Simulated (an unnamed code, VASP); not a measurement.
# Cross-check of CuF2 (CuF2 monolayer) between VASP and the unnamed code, part 3 of 3

Aim: how closely do two programs agree when they are given the same cell, functional and k mesh? The cell is taken from a series of runs on this material, whose earlier steps may have relaxed, scaled, displaced or heated it; both programs get it as it stands.

VASP 6.6.1 and the unnamed code.

So far: The structure; the unnamed code: single point, LDA, DFT+U, pair 1; VASP: single point, LDA, DFT+U, pair 1; Side by side; the unnamed code: single point, LDA, DFT+U, pair 2.

### 6. VASP: single point, LDA, DFT+U, pair 2

Level of this step: LDA, DFT+U (Cu d 4.5 eV), spin-polarised from a ferromagnetic start; plane waves and PAW (Cu, F) (VASP).

The same cell, functional (in two slightly different forms), mesh and smearing now go to VASP, with its own data sets.

Input file INCAR:

```
SYSTEM = CuF2
PREC = Accurate
ENCUT = 520
EDIFF = 1E-06
NELM = 200
ISMEAR = -1
SIGMA = 0.05
LREAL = .FALSE.
ALGO = Normal
GGA = PW92
NBANDS = 53
ISPIN = 2
MAGMOM = 0.7 0.7 0.7 0.09 0.09 0.09 0.09 0.09 0.09
LDAU = .TRUE.
LDAUTYPE = 2
LDAUL = 2 -1
LDAUU = 4.5 0
LDAUJ = 0 0
LDAUPRINT = 1
LASPH = .TRUE.
LMAXMIX = 4
LORBIT = 11
LWAVE = .FALSE.
LCHARG = .FALSE.
ISIF = 2
GGA_COMPAT = .FALSE.
KPAR = 2
```

Input file POSCAR:

```
CuF2
1.0
    3.7327980000      0.0000000000      0.0000000000
    0.0000000000     11.1983940000      0.0000000000
    0.0000000000      0.0000000000     15.0000000000
Cu F
3 6
Direct
    0.0000000000      0.0000000000      0.5000000000
    0.0000000000      0.3333333333      0.5000000000
    0.0000000000      0.6666666667      0.5000000000
    0.5000000000      0.0000000000      0.5000000000
    0.5000000000      0.3333333333      0.5000000000
    0.5000000000      0.6666666667      0.5000000000
    0.0000000000      0.1666666667      0.5000000000
    0.0000000000      0.5000000000      0.5000000000
    0.0000000000      0.8333333333      0.5000000000
```

Input file KPOINTS:

```
Automatic mesh
0
Gamma
9 3 1
0 0 0
```

Potentials, in the order of the species: Cu and F (LDA family, release 64).

Command:

```bash
> mpirun -np 2 vasp_std
```

Numbers of over 12 decimals in the logs are rounded to 6 here.

The program printed:

```text
[banner, memory and clock lines left out]
running    2 mpi-ranks, on    1 nodes
[...]
[... a notice as in an earlier step ...]

 LDA part: xc-table for (Slater(with rela. corr.)+PW92), standard interpolation
 POSCAR, INCAR and KPOINTS ok, starting setup
[...]
entering main loop
       N       E                     dE             d eps       ncg     rms          rms(c)
DAV:   1     0.835707519334E+03    0.83571E+03   -0.27990E+04  2120   0.115E+03
DAV:   2     0.134343160024E+03   -0.70136E+03   -0.62132E+03  2592   0.305E+02
DAV:   3    -0.326139759186E+02   -0.16696E+03   -0.16389E+03  2891   0.177E+02
DAV:   4    -0.420967209872E+02   -0.94827E+01   -0.94638E+01  2875   0.583E+01
[...]
DAV:  24    -0.359607483072E+02   -0.49324E-05   -0.12742E-07  1790   0.317E-03    0.435E-04
DAV:  25    -0.359607513797E+02   -0.30725E-05   -0.10093E-07  1520   0.360E-03    0.376E-04
DAV:  26    -0.359607522467E+02   -0.86701E-06   -0.53022E-08  1721   0.326E-03
   1 F= -.35960752E+02 E0= -.35960187E+02  d E =-.113044E-02  mag=     2.9951
```

OUTCAR, selected parts (step 6):

```text
  Total       -6.6252781     -6.6251397     -0.2554522      0.0000000      0.0000000      0.0000000
  in kB      -16.9290739    -16.9287203     -0.6527377      0.0000000      0.0000000      0.0000000
  external PRESSURE =     -11.5035106 kB  Pullay stress =       0.0000000 kB

 POSITION                                       TOTAL-FORCE (eV/Angst)
 -----------------------------------------------------------------------------------
      0.00000      0.00000      7.50000         0.000000     -0.000000     -0.000000
      0.00000      3.73280      7.50000        -0.000000     -0.000000     -0.000000
      0.00000      7.46560      7.50000         0.000000     -0.000000     -0.000000
      1.86640      0.00000      7.50000        -0.000000     -0.000000     -0.000000
      1.86640      3.73280      7.50000         0.000000     -0.000000      0.000000
      1.86640      7.46560      7.50000         0.000000      0.000000      0.000000
      0.00000      1.86640      7.50000        -0.000000     -0.000000     -0.000000
      0.00000      5.59920      7.50000        -0.000000     -0.000000     -0.000000
      0.00000      9.33199      7.50000         0.000000     -0.000000      0.000000
 -----------------------------------------------------------------------------------
    total drift:                                0.000000      0.000000      0.000000

  FREE ENERGIE OF THE ION-ELECTRON SYSTEM (eV)
  ---------------------------------------------------
  free  energy   TOTEN  =       -35.9607522467 eV

  energy  without entropy=      -35.9596218095  energy(sigma->0) =      -35.96018703

 magnetization (x)
# of ion       s       p       d       tot
------------------------------------------
    1        0.011   0.010   0.792   0.813
    2        0.011   0.010   0.792   0.813
    3        0.011   0.010   0.792   0.813
    4        0.006   0.084   0.000   0.091
    5        0.006   0.084   0.000   0.091
    6        0.006   0.084   0.000   0.091
    7        0.006   0.084   0.000   0.091
    8        0.006   0.084   0.000   0.091
    9        0.006   0.084   0.000   0.091
--------------------------------------------------
tot          0.071   0.538   2.375   2.984

[... 1 part as in an earlier step ...]

[... 2 further parts left out ...]
[key lines of the parts left out:]
E-fermi :  -5.5407
```

### 7. Comparison

What differs besides the data sets and the points named for the pairs above, as far as they apply: the data sets hold 99 valence electrons in the unnamed code (on its default PAW (the set named soft_2) files) and 75 in VASP. Total energies have different zeros and are not compared.

Both answers:

```
          quantity  unnamed  VASP  difference
 total moment (μB)    2.73  3.00       -0.27
moment on Cu1 (μB)    0.70  0.81       -0.11
moment on Cu2 (μB)    0.70  0.81       -0.11
moment on Cu3 (μB)    0.70  0.81       -0.11
 moment on F4 (μB)    0.09  0.09        0.00
 moment on F5 (μB)    0.09  0.09        0.00
 moment on F6 (μB)    0.09  0.09        0.00
 moment on F7 (μB)    0.09  0.09        0.00
 moment on F8 (μB)    0.09  0.09        0.00
```

Where the cell holds vacuum, a pressure given here is an average over it and none of the material. The two runs ended with unlike total or site moments, perhaps in different magnetic states; the other differences may follow from that, so they don't measure the programs' precision.

### 8. The unnamed code: single point, LDA, DFT+U, pair 3

A single point takes one fixed geometry, so differences don't come from the geometry; what else differs is listed under the comparison.

The cell is taken from a series of runs on this material, whose earlier steps may have relaxed, scaled, displaced or heated it; both programs get it as it stands.

Input file input.yaml:

```yaml
crystal:
  lattice:
    - [3.732798, 0.0, 0.0]
    - [0.0, 11.198394, 0.0]
    - [0.0, 0.0, 15.0]
  atoms:
    - { symbol: Cu, position: [0.0, 0.0, 0.5], spin: 1.0 }
    - { symbol: Cu, position: [0.0, 0.333333333, 0.5], spin: 1.0 }
    - { symbol: Cu, position: [0.0, 0.666666667, 0.5], spin: -1.0 }
    - { symbol: F, position: [0.5, 0.0, 0.5] }
    - { symbol: F, position: [0.5, 0.333333333, 0.5] }
    - { symbol: F, position: [0.5, 0.666666667, 0.5] }
    - { symbol: F, position: [0.0, 0.166666667, 0.5] }
    - { symbol: F, position: [0.0, 0.5, 0.5] }
    - { symbol: F, position: [0.0, 0.833333333, 0.5] }
magnetization:
  spin_polarized: true
kpoints:
  mp_grid: { grid: [9, 3, 1] }
hamiltonian:
  xc: lda
  hubbard:
    sites:
      - { species: Cu, l: d, u_eff: 4.5 }
      - { site: 0, l: d, u_eff: 4.5, starting_ns: [{ spin: up, occupation_matrix: cu1_major }, { spin: down, occupation_matrix: cu1_minor }] }
      - { site: 1, l: d, u_eff: 4.5, starting_ns: [{ spin: up, occupation_matrix: cu1_major }, { spin: down, occupation_matrix: cu1_minor }] }
      - { site: 2, l: d, u_eff: 4.5, starting_ns: [{ spin: up, occupation_matrix: cu1_minor }, { spin: down, occupation_matrix: cu1_major }] }
    projectors: ortho-atomic
    occupation_matrices:
      cu1_major:
        matrix:
          - [0.983, 0.0, 0.0, 0.0, 0.0]
          - [0.0, 0.996, 0.0, 0.0, 0.0]
          - [0.0, 0.0, 0.996, 0.0, 0.0]
          - [0.0, 0.0, 0.0, 0.977, 0.0]
          - [0.0, 0.0, 0.0, 0.0, 0.995]
      cu1_minor:
        matrix:
          - [0.981, 0.0, 0.0, 0.0, 0.0]
          - [0.0, 0.997, 0.0, 0.0, 0.0]
          - [0.0, 0.0, 0.997, 0.0, 0.0]
          - [0.0, 0.0, 0.0, 0.309, 0.0]
          - [0.0, 0.0, 0.0, 0.0, 0.996]
scf:
  occupations: { method: fermi_dirac, width: 0.05 }
output:
  eigenvalues: true
```

Command:

```bash
> dft run input.yaml --threads 4 --pin off --max-ram 8192MiB --backend cpu --events-out ev --progress --plain --runs-dir out
```

The program printed:

```text
[...]
Crystal: 9 atoms, lattice volume = 627.020 Å³
Basis set: ecut = 420 eV, 12235 PW (Γ)
Bands: 62, of which v1, the nominal top of the filled ones, is band 50 counted from 1 (49 counted from 0)
Symmetry: 8 space group operations
[...]
k-points: 10 of 27
[...]
Starting moments: Σ|m| = 3 μB on 3 of 9 sites
[...]
k-point 1 ↑: bands = [... 46 lower, -6.9056, -6.7417, -6.5127, -6.4860, -4.5505, -0.5761, 0.0442, 1.3716, ... 8 higher]
  k-point 2 ↑: bands = [... 46 lower, -6.7064, -6.6442, -6.6074, -6.5015, -4.2998, -0.5755, 1.0300, 1.0744, ... 8 higher]
  k-point 9 ↓: bands = [... 46 lower, -6.2949, -6.1823, -5.9368, -3.4930, -2.5189, 1.9606, 2.3442, 2.5200, ... 8 higher]
Occupation matrices written to <dir>
[key lines of the parts left out:]
SCF converged after 18 iterations
Magnetization: 0.9986 μB (49.9993 up, 49.0007 down)
Free energy (F): -24421.545992 eV
Fermi energy:    -4.969754 eV
```

Run time: 21 s. Hardware: 4 threads of Arm Neoverse V2, shared host; peak memory 1.5 GiB.

### 9. VASP: single point, LDA, DFT+U, pair 3

The same cell, functional (in two slightly different forms), mesh and smearing now go to VASP, with its own data sets.

Edit INCAR of step 6 so:

```diff
@@ -10,5 +10,5 @@
 GGA = PW92
-NBANDS = 53
+NBANDS = 52
 ISPIN = 2
-MAGMOM = 0.7 0.7 0.7 0.09 0.09 0.09 0.09 0.09 0.09
+MAGMOM = 0.73 0.73 -0.7 0.09 0.09 -0.08 0.1 0 0
 LDAU = .TRUE.
```

POSCAR is that of step 6.

KPOINTS is that of step 6.

Command:

```bash
> mpirun -np 2 vasp_std
```

The program printed:

```text
[... set-up lines as in an earlier step ...]
 entering main loop
       N       E                     dE             d eps       ncg     rms          rms(c)
DAV:   1     0.840896034911E+03    0.84090E+03   -0.28033E+04  2080   0.117E+03
DAV:   2     0.139980240193E+03   -0.70092E+03   -0.62585E+03  2552   0.309E+02
DAV:   3    -0.321245101744E+02   -0.17210E+03   -0.16904E+03  2912   0.182E+02
DAV:   4    -0.421262977042E+02   -0.10002E+02   -0.99798E+01  2848   0.603E+01
[...]
DAV:  26    -0.361200462178E+02   -0.23260E-05   -0.10884E-07  1548   0.329E-03    0.220E-04
DAV:  27    -0.361200475793E+02   -0.13614E-05   -0.64977E-08  1588   0.227E-03    0.236E-04
DAV:  28    -0.361200482417E+02   -0.66242E-06   -0.40003E-08  1536   0.163E-03
   1 F= -.36120048E+02 E0= -.36120044E+02  d E =-.863023E-05  mag=     1.0000
```

Hardware: 2 MPI ranks of AMD EPYC 9R45 (Zen 5), shared host.

OUTCAR, selected parts (step 9):

```text
  Total       -7.1645303     -7.0533535     -0.2585391      0.0000000      0.0000000      0.0000000
  in kB      -18.3069844    -18.0229028     -0.6606256      0.0000000      0.0000000      0.0000000
  external PRESSURE =     -12.3301709 kB  Pullay stress =       0.0000000 kB

 POSITION                                       TOTAL-FORCE (eV/Angst)
 -----------------------------------------------------------------------------------
      0.00000      0.00000      7.50000         0.000000     -0.071121      0.000000
      0.00000      3.73280      7.50000         0.000000      0.071121      0.000000
      0.00000      7.46560      7.50000         0.000000      0.000000      0.000000
      1.86640      0.00000      7.50000         0.000000     -0.031381      0.000000
      1.86640      3.73280      7.50000         0.000000      0.031381      0.000000
      1.86640      7.46560      7.50000         0.000000      0.000000      0.000000
      0.00000      1.86640      7.50000         0.000000      0.000000      0.000000
      0.00000      5.59920      7.50000         0.000000     -0.020870      0.000000
      0.00000      9.33199      7.50000         0.000000      0.020870      0.000000
 -----------------------------------------------------------------------------------
    total drift:                                0.000000     -0.000002      0.000000

  FREE ENERGIE OF THE ION-ELECTRON SYSTEM (eV)
  ---------------------------------------------------
  free  energy   TOTEN  =       -36.1200482417 eV

  energy  without entropy=      -36.1200396114  energy(sigma->0) =      -36.12004393

 magnetization (x)
# of ion       s       p       d       tot
------------------------------------------
    1        0.005   0.006   0.770   0.780
    2        0.005   0.006   0.770   0.780
    3        0.001  -0.000  -0.748  -0.747
    4        0.006   0.079   0.000   0.085
    5        0.006   0.079   0.000   0.085
    6       -0.006  -0.072   0.000  -0.078
    7        0.006   0.082   0.000   0.088
    8        0.000   0.002   0.000   0.003
    9        0.000   0.002   0.000   0.003
--------------------------------------------------
tot          0.023   0.182   0.792   0.997

[... 2 parts as in an earlier step ...]

[... 1 further part left out ...]
[key lines of the parts left out:]
E-fermi :  -5.5707
```

### 10. Side by side

What differs besides the data sets and the points named for the pairs above, as far as they apply: the data sets hold 99 valence electrons in the unnamed code (on its default PAW (the set named soft_2) files) and 75 in VASP. Total energies have different zeros and are not compared.

Compared:

| quantity | unnamed code | VASP | difference |
| --- | --- | --- | --- |
| total moment (μB) | 1.00 | 1.00 | 0.00 |
| moment on Cu1 (μB) | 0.73 | 0.78 | -0.05 |
| moment on Cu2 (μB) | 0.73 | 0.78 | -0.05 |
| moment on Cu3 (μB) | -0.70 | -0.75 | +0.04 |
| moment on F7 (μB) | 0.10 | 0.09 | +0.01 |
| moment on F4 (μB) | 0.09 | 0.09 | +0.01 |
| moment on F5 (μB) | 0.09 | 0.09 | +0.01 |
| moment on F6 (μB) | -0.08 | -0.08 | -0.01 |

Where the cell holds vacuum, a pressure given here is an average over it and none of the material.

### 11. What came out

* difference in total moment (single point, LDA, DFT+U, pair 1): -0.19 μB
* difference in total moment (single point, LDA, DFT+U, pair 2): -0.27 μB
* difference in total moment (single point, LDA, DFT+U, pair 3): -0.0014 μB

What this shows: The difference in total moment is -0.19 μB (single point, LDA, DFT+U, pair 1). The data sets hold unlike numbers of valence electrons (99 in the unnamed code and 75 in VASP), so part of the differences may come from the potentials. The runs of the single point, LDA, DFT+U, pair 2 pair ended with unlike moments, so it says little about numerical agreement. What causes the difference of the single point, LDA, DFT+U, pair 2 pair stays open here. Pairs 1 and 2 hold one cell, so they aren't independent. How closely two codes agree says nothing of how well the functional describes the real material.

[Lines on the potential files, build, host, timing and source positions are cut from VASP's logs without a mark.]

[Logs are printed without paths, hosts, clocks, repeated set-up lines and the standing remarks that a program may print on its own settings, such as how far it seeks lower states.]

[Hosts, paths, dates, database ids (printed as entryN), source tags and the programs' standing remarks are cut or masked in the printed files.]

[VASP runs that did not converge can be left out without a line of their own.]
